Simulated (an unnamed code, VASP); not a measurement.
# InP in two plane-wave programs

Wanted: the spread between two codes on one cell, functional and k mesh.

Calculated with the unnamed code; plane waves, with VASP 6.6.1 beside it; relaxation of cell and atoms at r2SCAN.

### 1. The structure

It takes space group F-43m (No. 216, cubic). Conventional cell: a = 5.869 Å, b = 5.869 Å, c = 5.869 Å, α = 90.00°, β = 90.00°, γ = 90.00°. In has 4 P at 2.54 Å nearest. Nearest to P lie 4 In at 2.54 Å. Farther neighbours are not listed.

### 2. VASP: relaxation of cell and atoms, r2SCAN

The relaxed volume is the usual yardstick between codes: its relative difference is about their pressure difference at one cell divided by the bulk modulus.

Lines of VASP's logs that name or quote its potential files are left out.

Input file INCAR:

```
SYSTEM = InP
PREC = Accurate
ENCUT = 450
EDIFF = 1E-07
NELM = 100
ISMEAR = 0
SIGMA = 0.03
LREAL = .FALSE.
ALGO = Normal
METAGGA = R2SCAN
LASPH = .TRUE.
NBANDS = 15
LORBIT = 11
LWAVE = .FALSE.
LCHARG = .FALSE.
KPAR = 2
IBRION = 2
NSW = 50
ISIF = 3
EDIFFG = -0.002
```

Input file POSCAR:

```
InP
1.0
    0.0000000000      2.9343500000      2.9343500000
    2.9343500000      0.0000000000      2.9343500000
    2.9343500000      2.9343500000      0.0000000000
In P
1 1
Direct
    0.0000000000      0.0000000000      0.0000000000
    0.7500000000      0.7500000000      0.7500000000
```

Input file KPOINTS:

```
Automatic mesh
0
Gamma
6 6 6
0 0 0
```

The projector-augmented-wave data sets are In_d and P (PBE family, release 64).

On the command line:

```
> mpirun -np 2 vasp_std
```

Numbers of over 12 decimals in the logs are rounded to 6 here.

What it wrote:

```text
[banner, memory and clock lines left out]
running    2 mpi-ranks, on    1 nodes
 distrk:  each k-point on    1 cores,    2 groups
 distr:  one band on    1 cores,    1 groups

 POSCAR found type information on POSCAR InP
 POSCAR found :  2 types and       2 ions
|                                                                             |
|               ----> ADVICE to this user running VASP <----                  |
|                                                                             |
|     You enforced a specific xc type in the INCAR file but a different       |
|     [... a line on the potential file left out ...]
|     I HOPE YOU KNOW WHAT YOU ARE DOING!                                     |
|                                                                             |

 LDA part: xc-table for (None), standard interpolation
 POSCAR, INCAR and KPOINTS ok, starting setup
 FFT: planning ... GRIDC
 FFT: planning ... GRID_SOFT
 FFT: planning ... GRID
 WAVECAR not read
 entering main loop
       N       E                     dE             d eps       ncg     rms          rms(c)
DAV:   1     0.796684860567E+02    0.79668E+02   -0.78393E+03   480   0.120E+03
DAV:   2    -0.285723165846E+02   -0.10824E+03   -0.10339E+03   501   0.286E+02
DAV:   3    -0.357004593748E+02   -0.71281E+01   -0.70909E+01   634   0.781E+01
DAV:   4    -0.358816055755E+02   -0.18115E+00   -0.18109E+00   626   0.133E+01
DAV:   5    -0.358896284795E+02   -0.80229E-02   -0.80225E-02   720   0.235E+00    0.748E+00
DAV:   6    -0.322908346206E+02    0.35988E+01   -0.16891E+00   620   0.303E+01    0.394E+00
DAV:   7    -0.322734280145E+02    0.17407E-01   -0.28062E-01   557   0.416E+00    0.248E+00
DAV:   8    -0.322824631375E+02   -0.90351E-02   -0.17906E-02   655   0.126E+00    0.112E+00
DAV:   9    -0.322838878062E+02   -0.14247E-02   -0.23657E-03   597   0.410E-01    0.978E-02
DAV:  10    -0.322839013745E+02   -0.13568E-04   -0.39688E-04   669   0.222E-01    0.140E-01
DAV:  11    -0.322839303047E+02   -0.28930E-04   -0.37280E-05   656   0.477E-02    0.103E-01
DAV:  12    -0.322839290355E+02    0.12693E-05   -0.36788E-05   578   0.910E-02    0.681E-02
DAV:  13    -0.322839286905E+02    0.34494E-06   -0.23929E-06   641   0.143E-02    0.379E-02
DAV:  14    -0.322839287262E+02   -0.35653E-07   -0.13551E-07   511   0.574E-03
   1 F= -.32283929E+02 E0= -.32283929E+02  d E =-.322839E+02
[...]
2 F= -.32286129E+02 E0= -.32286129E+02  d E =-.220060E-02
[...]
3 F= -.32287696E+02 E0= -.32287696E+02  d E =-.376704E-02
 curvature:  -0.31 expect dE=-0.495E-06 dE for cont linesearch -0.495E-06
 ZBRENT: interpolating
 opt :   0.6113  next Energy=   -32.287696 (dE=-0.377E-02)
 bond charge predicted
       N       E                     dE             d eps       ncg     rms          rms(c)
DAV:   1    -0.322877166393E+02   -0.20832E-04   -0.49124E-04   613   0.454E-01    0.336E-02
DAV:   2    -0.322876997051E+02    0.16934E-04   -0.33893E-05   599   0.139E-01    0.110E-02
DAV:   3    -0.322876965249E+02    0.31802E-05   -0.73642E-06   641   0.627E-02    0.976E-03
DAV:   4    -0.322876966528E+02   -0.12792E-06   -0.47421E-07   501   0.634E-03    0.103E-02
DAV:   5    -0.322876960655E+02    0.58729E-06   -0.68042E-08   310   0.253E-03    0.509E-03
DAV:   6    -0.322876954217E+02    0.64380E-06   -0.16286E-07   490   0.354E-03    0.188E-03
DAV:   7    -0.322876953956E+02    0.26103E-07   -0.13508E-08   240   0.111E-03
   4 F= -.32287695E+02 E0= -.32287695E+02  d E =-.376667E-02
 curvature:  -0.32 expect dE=-0.105E-06 dE for cont linesearch -0.105E-06
 trial: gam= 0.00000 g(F)=  0.325E-45 g(S)=  0.324E-06 ort =-0.647E-04 (trialstep = 0.922E+00)
 search vector abs. value=  0.324E-06
 reached required accuracy - stopping structural energy minimisation
```

From OUTCAR (step 2):

```text
ion  position               nearest neighbor table
   1  0.000  0.000  0.000-   2 2.54   2 2.54   2 2.54   2 2.54
   2  0.750  0.750  0.750-   1 2.54   1 2.54   1 2.54   1 2.54

  LATTYP: Found a face centered cubic cell.
 ALAT       =     5.8687000000

 Subroutine GETGRP returns: Found 24 space group operations
 (whereof 24 operations were pure point group operations)

The static configuration has the point symmetry T_d .

 Found     16 irreducible k-points:

   k-points           NKPTS =     16   k-points in BZ     NKDIM =     16   number of bands    NBANDS=     15

   dimension x,y,z NGX =    30 NGY =   30 NGZ =   30
   dimension x,y,z NGXF=    60 NGYF=   60 NGZF=   60

   ENCUT  =  450.0 eV  33.07 Ry    5.75 a.u.   7.18  7.18  7.18*2*pi/ulx,y,z

   NELECT =      18.0000    total number of electrons

 k-points in reciprocal lattice and weights: Automatic mesh
   0.00000000  0.00000000  0.00000000       0.005
   0.16666667  0.00000000  0.00000000       0.037
   0.33333333  0.00000000  0.00000000       0.037
   0.50000000  0.00000000  0.00000000       0.019
   0.16666667  0.16666667  0.00000000       0.028
   0.33333333  0.16666667  0.00000000       0.111
   0.50000000  0.16666667  0.00000000       0.111
  -0.33333333  0.16666667  0.00000000       0.111
  -0.16666667  0.16666667  0.00000000       0.056
[...]
-0.33333333  0.33333333  0.16666667       0.111
  -0.33333333  0.50000000  0.16666667       0.056

 average (electrostatic) potential at core
       1-101.4509       2 -85.9556

 E-fermi :   4.9333

 k-point     1 :       0.0000    0.0000    0.0000
  band No.  band energies     occupation
    ...
      5      -9.6815      2.00000
      6      -7.0721      2.00000
      7       4.7714      2.00000
      8       4.7714      2.00000
      9       4.7714      2.00000
     10       5.8072      0.00000
     11       9.2086      0.00000
     12       9.2086      0.00000
     13       9.2086      0.00000
     14      13.7734      0.00000
    ...

 k-point     2 :       0.1667    0.0000    0.0000
  band No.  band energies     occupation
    ...
      5      -9.6810      2.00000
      6      -6.7533      2.00000
      7       2.6175      2.00000
      8       4.4690      2.00000
      9       4.4690      2.00000
     10       6.8763      0.00000
     11       9.6075      0.00000
     12       9.6534      0.00000
     13       9.6534      0.00000
     14      13.8182      0.00000
    ...

 k-point     3 :       0.3333    0.0000    0.0000
  band No.  band energies     occupation
    ...
      5      -9.6751      2.00000
      6      -5.9381      2.00000
      7       0.1860      2.00000
      8       3.9939      2.00000
      9       3.9939      2.00000
     10       6.7357      0.00000
     11       9.9920      0.00000
     12       9.9920      0.00000
     13      11.4342      0.00000
     14      14.1121      0.00000
    ...

  Total       -0.0021171     -0.0021171     -0.0021171      0.0000000     -0.0000000      0.0000000
  in kB       -0.0658882     -0.0658882     -0.0658882      0.0000000     -0.0000000      0.0000000
  external PRESSURE =      -0.0658882 kB  Pullay stress =       0.0000000 kB

  energy-cutoff  :      450.00
  volume of cell :       51.48
      direct lattice vectors                 reciprocal lattice vectors
     0.000000000  2.952612823  2.952612823    -0.169341539  0.169341539  0.169341539
     2.952612823  0.000000000  2.952612823     0.169341539 -0.169341539  0.169341539
     2.952612823  2.952612823  0.000000000     0.169341539  0.169341539 -0.169341539

 POSITION                                       TOTAL-FORCE (eV/Angst)
 -----------------------------------------------------------------------------------
      0.00000      0.00000      0.00000        -0.000000     -0.000000     -0.000000
      4.42892      4.42892      4.42892         0.000000      0.000000      0.000000
 -----------------------------------------------------------------------------------
    total drift:                                0.000002      0.000002      0.000002

  FREE ENERGIE OF THE ION-ELECTRON SYSTEM (eV)
  ---------------------------------------------------
  free  energy   TOTEN  =       -32.2876953956 eV

  energy  without entropy=      -32.2876953956  energy(sigma->0) =      -32.28769540

 reached required accuracy - stopping structural energy minimisation

 total charge
# of ion       s       p       d       tot
------------------------------------------
    1        0.814   0.781   9.900  11.496
    2        1.017   1.507   0.000   2.524
--------------------------------------------------
tot          1.831   2.288   9.900  14.020

[... 3 further parts left out ...]
```

CONTCAR:

```
InP
   1.00000000000000
     0.0000000000000000    2.9526128225439421    2.9526128225439421
     2.9526128225439421    0.0000000000000000    2.9526128225439421
     2.9526128225439421    2.9526128225439421    0.0000000000000000
  In              P
     1     1
Direct
     0.0000000000000000    0.0000000000000000    0.0000000000000000
     0.7500000000000000    0.7500000000000000    0.7500000000000000
```

The run keeps the 24 symmetry operations of its start, so it cannot find a distortion of lower symmetry.

### 3. The unnamed code: relaxation of cell and atoms, r2SCAN

The unnamed code runs on its default PAW (the set named soft_2) files.

The same cell, functional, mesh and smearing now go to the unnamed code, which takes its cutoff from its data sets.

Input file input.yaml:

```yaml
crystal:
  lattice:
    - [0.0, 2.93435, 2.93435]
    - [2.93435, 0.0, 2.93435]
    - [2.93435, 2.93435, 0.0]
  atoms:
    - { symbol: In, position: [0.0, 0.0, 0.0] }
    - { symbol: P, position: [0.75, 0.75, 0.75] }
hamiltonian:
  xc: r2scan
  pseudopotentials: { kind: paw }
kpoints:
  mp_grid: { grid: [6, 6, 6] }
scf:
  occupations: { method: gaussian, width: 0.03 }
relax:
  f_tol: 0.01
  max_steps: 60
  cell: { stress_tol: 0.05 }
output:
  forces: true
  stress: true
```

On the command line:

```
> dft run input.yaml --threads 4 --pin off --max-ram 9216MiB --backend cpu --events-out ev --progress --plain --runs-dir out
```

What it wrote:

```text
Engine: dft, aarch64-unknown-linux-gnu
Pseudopotentials: kind: paw
Pseudopotential: In, paw, valence charge 13, recommended cutoff 500 eV (meta_gga), In.paw
Pseudopotential: P, paw, valence charge 5, recommended cutoff 500 eV (meta_gga), P.paw
Functional definition: r2SCAN
  parameter k0 = 0.174
  parameter k1 = 0.065
  parameter a1 = 4.9479
  exchange = r2scan_x(k0 = k0, k1 = k1, a1 = a1)
  correlation = r2scan_c
Crystal: 2 atoms, lattice volume = 50.532 Å³
Basis set: ecut = 500 eV, 1243 PW (Γ), exchange–correlation on 128×128×128 points (64 copies of the dense FFT grid, shifted against one another)
Bands: 13, of which v1, the nominal top of the filled ones, is band 9 counted from 1 (8 counted from 0)
Symmetry: 24 space group operations
Space group: F-43m (ITA 216), of the structure as read, at distance tolerance 3.7e-5 Å
k-points: 16 of 216 (time reversal used)
Non-local potential: In, projectors of the file, l = 0: 2, l = 1: 2, l = 2: 2, l = 3: 2
Non-local potential: P, projectors of the file, l = 0: 2, l = 1: 2, l = 2: 2
PAW form: soft (Blöchl's): semilocal exchange-correlation on the pseudo side does not see the compensation charge
PAW frozen core: In, regenerated for the run's functional (the file was generated under x = pbe(κ = 0.804, μ = 0.219515), c = pbe(β = 0.066725))
PAW frozen core: P, regenerated for the run's functional (the file was generated under x = pbe(κ = 0.804, μ = 0.219515), c = pbe(β = 0.066725))
PAW one-centre angular grid: In, 590 points (default); XC on 289 of its mesh's 2783 points in the sphere
PAW one-centre angular grid: P, 302 points (default); XC on 160 Gauss nodes
Initial density: superposition of atomic densities (neutral atoms: chi_scale 0, normalization atom), corrected by the library's trained network
Initial wavefunctions: pseudopotential atomic-orbital guess
Functional: x = r2scan, c = r2scan; τ floored in thin density (d = 2e-4 eV/Å³)
SCF iter   1: F=—  HF=-6371.716534 eV  |F-HF|=—  |Δ(HF+E_count)|=         —  Δρ=6.88e-3  dr2=1.74e-2  dr2_τ=1.12e-2  ethr=1.77e-3  ⟨swp⟩=6.2  Hψ=1437  notcnv=0
preconditioner: auto → none  [insulator: Δε(μ)=1.082 eV  Ē_g=15.550 eV  σ=0.030 eV  W_gap=1.00  n_scr=14 (ndim 8)  ℏωp=22.2 eV  f_vac=0.021  D(μ)=0.00/eV (n_scr^D=0)  ε∞_Penn≈3.0]
SCF iter   2: F=—  HF=-6371.724685 eV  |F-HF|=—  |Δ(HF+E_count)|=   8.15e-3  Δρ=1.86e-3  dr2=1.90e-3  dr2_τ=1.08e-4  ethr=9.68e-5  ⟨swp⟩=3.0  Hψ=600  notcnv=0
SCF iter   3: F=—  HF=-6371.724731 eV  |F-HF|=—  |Δ(HF+E_count)|=   4.53e-5  Δρ=1.09e-3  dr2=3.51e-4  dr2_τ=1.03e-5  ethr=1.05e-5  ⟨swp⟩=3.0  Hψ=359  notcnv=0
SCF iter   4: F=—  HF=-6371.724822 eV  |F-HF|=—  |Δ(HF+E_count)|=   9.15e-5  Δρ=5.12e-4  dr2=7.77e-5  dr2_τ=1.38e-6  ethr=1.95e-6  ⟨swp⟩=1.2  Hψ=217  notcnv=0
SCF iter   5: F=—  HF=-6371.724832 eV  |F-HF|=—  |Δ(HF+E_count)|=   9.76e-6  Δρ=1.06e-4  dr2=3.23e-6  dr2_τ=7.17e-8  ethr=4.32e-7  ⟨swp⟩=2.4  Hψ=334  notcnv=0
SCF iter   6: F=-6371.724833 eV  HF=-6371.724833 eV  |F-HF|=1.73e-8  |Δ(HF+E_count)|=   7.67e-7  Δρ=1.55e-5  dr2=7.36e-8  dr2_τ=1.82e-9  ethr=5.56e-10  ⟨swp⟩=4.2  Hψ=939  notcnv=0
SCF 1 converged in 6 iterations: F = -6371.724833 eV  dr2 = 7.36e-8
  greatest PAW one-centre occupation: 0.981 electrons in one spin orbital (limit 2), on the In atom at site 0 (counted from 0), in its partial waves of l = 2
relax step   1: F+E_penalty+E_count = -6371.72483263 eV  Δ(F+E_penalty+E_count) = +0.000e0 eV  max|allowed force component| = 2.313e-16 eV/Å  Δτ_max = 0.0000 Å  P = +1.391 GPa  Ω = 50.532 Å³  (6 SCF iters, dr2 threshold 1.00e-7 eV, accepted)
[...]
relax step   2: F+E_penalty+E_count = -6371.72874964 eV  Δ(F+E_penalty+E_count) = -3.917e-3 eV  max|allowed force component| = 6.708e-17 eV/Å  Δτ_max = 0.0000 Å  P = -0.285 GPa  Ω = 51.738 Å³  energy of the carried Pulay correction = -1.129e-4 eV  (6 SCF iters, dr2 threshold 2.00e-7 eV, accepted)
[...]
relax step   3: F+E_penalty+E_count = -6371.72896151 eV  Δ(F+E_penalty+E_count) = -2.119e-4 eV  max|allowed force component| = 1.041e-16 eV/Å  Δτ_max = 0.0000 Å  P = -0.009 GPa  Ω = 51.529 Å³  energy of the carried Pulay correction = -9.353e-5 eV  (4 SCF iters, dr2 threshold 2.00e-7 eV, accepted)
[...]
relax step   4: F+E_penalty+E_count = -6371.72905406 eV  Δ(F+E_penalty+E_count) = -9.255e-5 eV  max|allowed force component| = 1.018e-16 eV/Å  Δτ_max = 0.0000 Å  P = -0.008 GPa  Ω = 51.529 Å³  stress off target by 7.99e-3 GPa  SCF on the basis re-selected at this cell (its energy is not comparable with the rows above)  (5 SCF iters)
basis re-selected at this cell: Δ(F+E_penalty+E_count) = -9.255e-5 eV, ΔP = +0.001 GPa vs the last step (what re-selecting the basis moved, of the pressure what is left beyond the Pulay correction that the steps carried, after the strain that the cell walked since its last selection, with what the two solves' SCF thresholds leave and, on support functions, any second-order correction that the steps lacked; it is no m [...]
SCF converged after 5 iterations
Free energy (F): -6371.729054 eV
Harris-Foulkes:  -6371.729054 eV  (|F-HF|=2.73e-12)
Internal energy: -6371.729054 eV  (E = F + TS)
E sigma→0 (E₀):  -6371.729054 eV
Fermi energy:    7.040774 eV
--- Per-component energies (eV) ---
  E_band       = -65.983847
  E_kinetic    = 312.706066
  E_local      = -1413.879714  (includes V_loc(G=0)·N_el)
  E_nonlocal   = 401.517571
  E_hartree    = 558.413101
  E_xc         = -258.755868
  E_vxc        = -170.894300  (∫ρ·V_xc dr)
  E_paw        = -4761.414049  (= ΣΔE_a)
  E_vpaw       = -322.467836  (= ΣTr[D̂ρ^β])
  E_aug_tail   = 0.000008  (compensation charges beyond the density's cutoff)
  E_vtau       = 10.208120  (kinetic-family band-sum trace: ∫τ·v_τ [+ j·A + Jᵃ·Aᵃ] dr)
  E_ewald      = -1211.190873
  E_core_change = 0.874704  (= ΣΔE_core)
  E_smearing   = -0.000000  (= −TS)
  E_closure    = -0.000000  (closes the sum)
  Σ components = -6371.729054   (vs F -6371.729054, Δ=0.00e0)
--- Forces (eV/Å), atoms counted from 1 ---
  atom   1  In    -0.00000000     0.00000000     0.00000000
  atom   2  P      0.00000000    -0.00000000    -0.00000000
  max |Σ_I F_I| component: 4.63e-17 eV/Å
--- Stress (GPa, compression-positive) ---
       -0.007995      -0.000000       0.000000
       -0.000000      -0.007995       0.000000
        0.000000       0.000000      -0.007995
  P = ⅓ Tr σ = -0.0080 GPa (-0.080 kbar)
--- Relaxed structure (3 steps of the walk, 3 accepted, 1 SCFs on fresh bases) ---
  F+E_penalty+E_count = -6371.72905406 eV   max|allowed force component| = 1.018e-16 eV/Å   (the final SCF, on the basis selected at the relaxed cell)
  cell:  # Å, volume = 51.5292 Å³
    - [0, 2.953528, 2.953528]
    - [2.953528, 0, 2.953528]
    - [2.953528, 2.953528, 0]
  atoms:
    - { symbol: In, position: [0, 0, 0] }
    - { symbol: P, position: [0.750000, 0.750000, 0.750000] }
```

Elapsed: 3.4 s, on 4 threads of Arm Neoverse V2, shared host; peak memory 0.47 GiB; 10 s of CPU time.

### 4. Comparison

Known differences besides the PAW data sets themselves: VASP keeps PBE cores, the unnamed code makes them for the functional; both relaxations stop at a tolerance, which leaves soft axes loose, and VASP keeps its plane-wave basis; the cutoff is 500 eV in the unnamed code and 450 eV in VASP; the unnamed code adds a Pulay correction to the stress that steers its cell, VASP none. Total energies have different zeros and are not compared.

Both answers:

```csv
quantity,unnamed code,VASP,difference
volume (Å³),51.53,51.48,+0.09 %
"edge a after relaxation, in the typed setting (Å)",4.177,4.176,+0.03 %
```

The walks stopped with -0.01 GPa left in the unnamed code and -0.01 GPa in VASP; each walk ends within a tolerance, so the volume difference is uncertain by about these residues over the bulk modulus, most in soft cells.

### 5. Summary of results

| Quantity | Value |
| --- | --- |
| difference in volume (relaxation of cell and atoms, r2SCAN) | 0.093 % |

**Reading.** The difference in volume is 0.093 % (relaxation of cell and atoms, r2SCAN), within the 1.2 % picked in this series as the mark of a large difference, as far as the stopping tolerances let one tell. How closely two codes agree says nothing of how well the functional describes the real material.

[Lines on the potential files, build, host, timing and source positions are cut from VASP's logs without a mark.]

[Logs are printed without paths, hosts, clocks, repeated set-up lines and the standing remarks that a program may print on its own settings, such as how far it seeks lower states.]

[Hosts, paths, dates, database ids (printed as entryN), source tags and the programs' standing remarks are cut or masked in the printed files.]
